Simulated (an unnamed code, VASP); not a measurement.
# Cross-check of GaP between VASP and the unnamed code, part 2 of 2

Aim: how closely do two programs agree when they are given the same cell, functional and k mesh?  The cell comes out of the VASP series on this material, whose earlier steps may have relaxed, scaled or displaced it; both programs get it as it stands.

VASP 6.6.1 and the unnamed code.

So far: Set-up; VASP: relaxation of cell and atoms, PBEsol with D3(BJ); the unnamed code: relaxation of cell and atoms, PBEsol with D3(BJ).

## 4. Comparison

Known differences besides the PAW data sets themselves: both relaxations stop at a tolerance, which leaves soft axes loose, and VASP keeps its plane-wave basis; the cutoff is 420 eV in the unnamed code and 450 eV in VASP; the unnamed code makes its cores anew for this functional, VASP keeps those of its PBE data sets; VASP leaves aspherical gradient terms in its spheres out (LASPH is not set), the unnamed code keeps them; the unnamed code adds a Pulay correction to the stress that steers its cell, VASP none. Total energies have different zeros and are not compared.

The two programs side by side:

```
                                         quantity  unnamed  VASP  difference
                                      volume (Å³)   39.15  39.10     +0.14 %
edge a after relaxation, in the typed setting (Å)   3.812  3.810     +0.05 %
```

The walks stopped with 0.05 GPa left in the unnamed code and -0.01 GPa in VASP; each walk ends within a tolerance, so the volume difference is uncertain by about these residues over the bulk modulus, most in soft cells.

## 5. The unnamed code: zone-centre phonons, PBEsol with D3(BJ)

Second derivatives magnify differences that forces hide, and they need a tight electronic threshold.

Input file input.yaml:

```yaml
crystal:
  lattice:
    - [0.0, 2.6938462432, 2.6938462432]
    - [2.6938462432, 0.0, 2.6938462432]
    - [2.6938462432, 2.6938462432, 0.0]
  atoms:
    - { symbol: Ga, position: [0.0, 0.0, 0.0] }
    - { symbol: P, position: [0.75, 0.75, 0.75] }
hamiltonian:
  xc: pbesol
  pseudopotentials: { kind: paw }
  dispersion: d3bj
kpoints:
  mp_grid: { grid: [10, 10, 10] }
scf:
  occupations: { method: gaussian, width: 0.03 }
phonons:
  method: dfpt
  qpoints: [[0, 0, 0]]
```

The run is started by

```sh
$ dft run input.yaml --threads 4 --pin off --max-ram 9216MiB --backend cpu --events-out ev --progress --plain --runs-dir out
```

Numbers of over 12 decimals in the logs are rounded to 6 here.

What it wrote:

```text
zone centre: on kpoints.mp_grid the ground state, and the responses unless they are solved on pairs of k-points, stand on 102 of the mesh's 1000 k-points, reduced under 8 symmetry operations, with k and −k counted as one. Each operation leaves every solved displacement unchanged or reverses it
[...]
Crystal: 2 atoms, lattice volume = 39.097 Å³
[...]
ASR residual per site (eV/Å²): 6.43e-6 5.05e-5
  Γ frequencies (cm⁻¹): 0.00 0.00 0.00 369.49 369.49 369.49
  non-analytic LO–TO correction: not included (Born effective charges unavailable; polar crystals: no LO–TO splitting at Γ)
--- Phonons (arbitrary-q DFPT): 1 explicit q-point ---
  q = [0, 0, 0] (of the zone-centre solve; hermiticity 6.22e-7, symmetrization 4.35e-14): 0.00 0.00 0.00 369.49 369.49 369.49
  sum rule: each row above includes the acoustic sum rule's correction from the zone centre's row sums; it moved no ω² by more than (0.67 cm⁻¹)²
[key lines of the parts left out:]
SCF converged after 8 iterations
Free energy (F): -4484.630840 eV
Fermi energy:    8.151437 eV
```

Elapsed: 5 s, on 4 threads of Arm Neoverse V1, shared host; peak memory 0.47 GiB.

## 6. VASP: zone-centre phonons, PBEsol with D3(BJ)

The same cell, functional, mesh and smearing now go to VASP, with its own data sets and cutoff.

Input file INCAR:

```
SYSTEM = GaP
PREC = Accurate
ENCUT = 450
EDIFF = 1E-08
NELM = 100
ISMEAR = 0
SIGMA = 0.03
LREAL = .FALSE.
ALGO = Normal
GGA = PS
IVDW = 12
NBANDS = 15
LORBIT = 11
LWAVE = .FALSE.
LCHARG = .FALSE.
KPAR = 4
IBRION = 6
NFREE = 2
POTIM = 0.015
NSW = 1
ISIF = 2
```

Input file POSCAR:

```
GaP
1.0
    0.0000000000      2.6938462432      2.6938462432
    2.6938462432      0.0000000000      2.6938462432
    2.6938462432      2.6938462432      0.0000000000
Ga P
1 1
Direct
    0.0000000000      0.0000000000      0.0000000000
    0.7500000000      0.7500000000      0.7500000000
```

Input file KPOINTS:

```
Automatic mesh
0
Gamma
10 10 10
0 0 0
```

Potentials, in the order of the species: Ga_d and P (PBE family, release 64).

The run is started by

```sh
$ mpirun -np 4 vasp_std
```

What it wrote:

```text
[banner, memory and clock lines left out]
running    4 mpi-ranks, on    1 nodes
[...]
[... a notice as in an earlier step ...]

 LDA part: xc-table for (Slater+PW92), standard interpolation
 POSCAR, INCAR and KPOINTS ok, starting setup
[...]
entering main loop
       N       E                     dE             d eps       ncg     rms          rms(c)
DAV:   1     0.768243103799E+02    0.76824E+02   -0.84535E+03  1457   0.159E+03
DAV:   2    -0.427031043912E+01   -0.81095E+02   -0.77239E+02  1578   0.305E+02
DAV:   3    -0.101208878434E+02   -0.58506E+01   -0.58279E+01  1795   0.670E+01
DAV:   4    -0.102112549113E+02   -0.90367E-01   -0.90328E-01  1774   0.898E+00
[...]
DAV:  14    -0.991525384948E+01    0.15572E-07   -0.50173E-09  1384   0.870E-04    0.784E-04
DAV:  15    -0.991525383761E+01    0.11868E-07   -0.19256E-09  1027   0.329E-04    0.223E-05
DAV:  16    -0.991525383710E+01    0.51023E-09   -0.35607E-10   908   0.251E-04
   1 F= -.10497584E+02 E0= -.10497584E+02  d E =-.107543E-24
[... from here on, the cycles between the ionic steps are left out ...]
   2 F= -.10496387E+02 E0= -.10496387E+02  d E =-.153225E-18
   3 F= -.10496387E+02 E0= -.10496387E+02  d E =-.155071E-18
   4 F= -.10496389E+02 E0= -.10496389E+02  d E =-.155445E-18
   5 F= -.10496388E+02 E0= -.10496388E+02  d E =-.155371E-18
 Finite differences progress:
  Degree of freedom:   2/  2
  Displacement:        2/  2
  Total:               4/  4
```

Parts of OUTCAR (step 6):

```text
 Edisp (eV)   -0.58233

 Edisp (eV)   -0.58233

  Total       0.00069     0.00360     0.00360     0.00000    -0.13029     0.00000
  in kB       0.02821     0.14745     0.14745     0.00000    -5.33924     0.00000
  external pressure =        0.11 kB  Pullay stress =        0.00 kB

 POSITION                                       TOTAL-FORCE (eV/Angst)
 -----------------------------------------------------------------------------------
      0.00000      0.00000      0.00000        -0.159505      0.000000      0.000000
      4.02577      4.04077      4.04077         0.159505     -0.000000     -0.000000
 -----------------------------------------------------------------------------------
    total drift:                               -0.000081     -0.000001     -0.000001

  FREE ENERGIE OF THE ION-ELECTRON SYSTEM (eV)
  ---------------------------------------------------
  free  energy   TOTEN  =       -10.4963883142 eV

  energy  without entropy=      -10.4963883142  energy(sigma->0) =      -10.49638831

[... 2 parts as in an earlier step ...]

[... 1 further part left out ...]
[key lines of the parts left out:]
E-fermi :   5.1453
```

The last energy, forces, stress and levels in OUTCAR belong to the last displaced cell, not to the cell of POSCAR.

## 7. Differences

What differs besides the data sets and the points named for the pairs above, as far as they apply: the unnamed code takes the dispersion share of the force constants at frozen C6 weights, VASP differentiates the full forces; VASP uses finite displacements, the unnamed code perturbation theory. Total energies have different zeros and are not compared.

The two programs side by side:

```csv
quantity,unnamed code,VASP,difference
mode 4 to 6 (cm⁻¹),369.5,367.2,+0.62 %
```

## 8. Outcome

```
difference in volume (relaxation of cell and atoms, PBEsol with D3(BJ)) : 0.14 %
difference in mode 4 to 6 (zone-centre phonons, PBEsol with D3(BJ))     : 0.62 %
```

In words: The difference in mode 4 to 6 is 0.62 % (zone-centre phonons, PBEsol with D3(BJ)), within the 3 % picked in this series as the mark of a large difference. Differences of this kind measure data sets and numerical settings, not the functional's error against experiment.

[Lines on the potential files, build, host, timing and source positions are cut from VASP's logs without a mark.]

[Logs are printed without paths, hosts, clocks, repeated set-up lines and the standing remarks that a program may print on its own settings, such as how far it seeks lower states.]

[Hosts, paths, dates, database ids (printed as entryN), source tags and the programs' standing remarks are cut or masked in the printed files.]
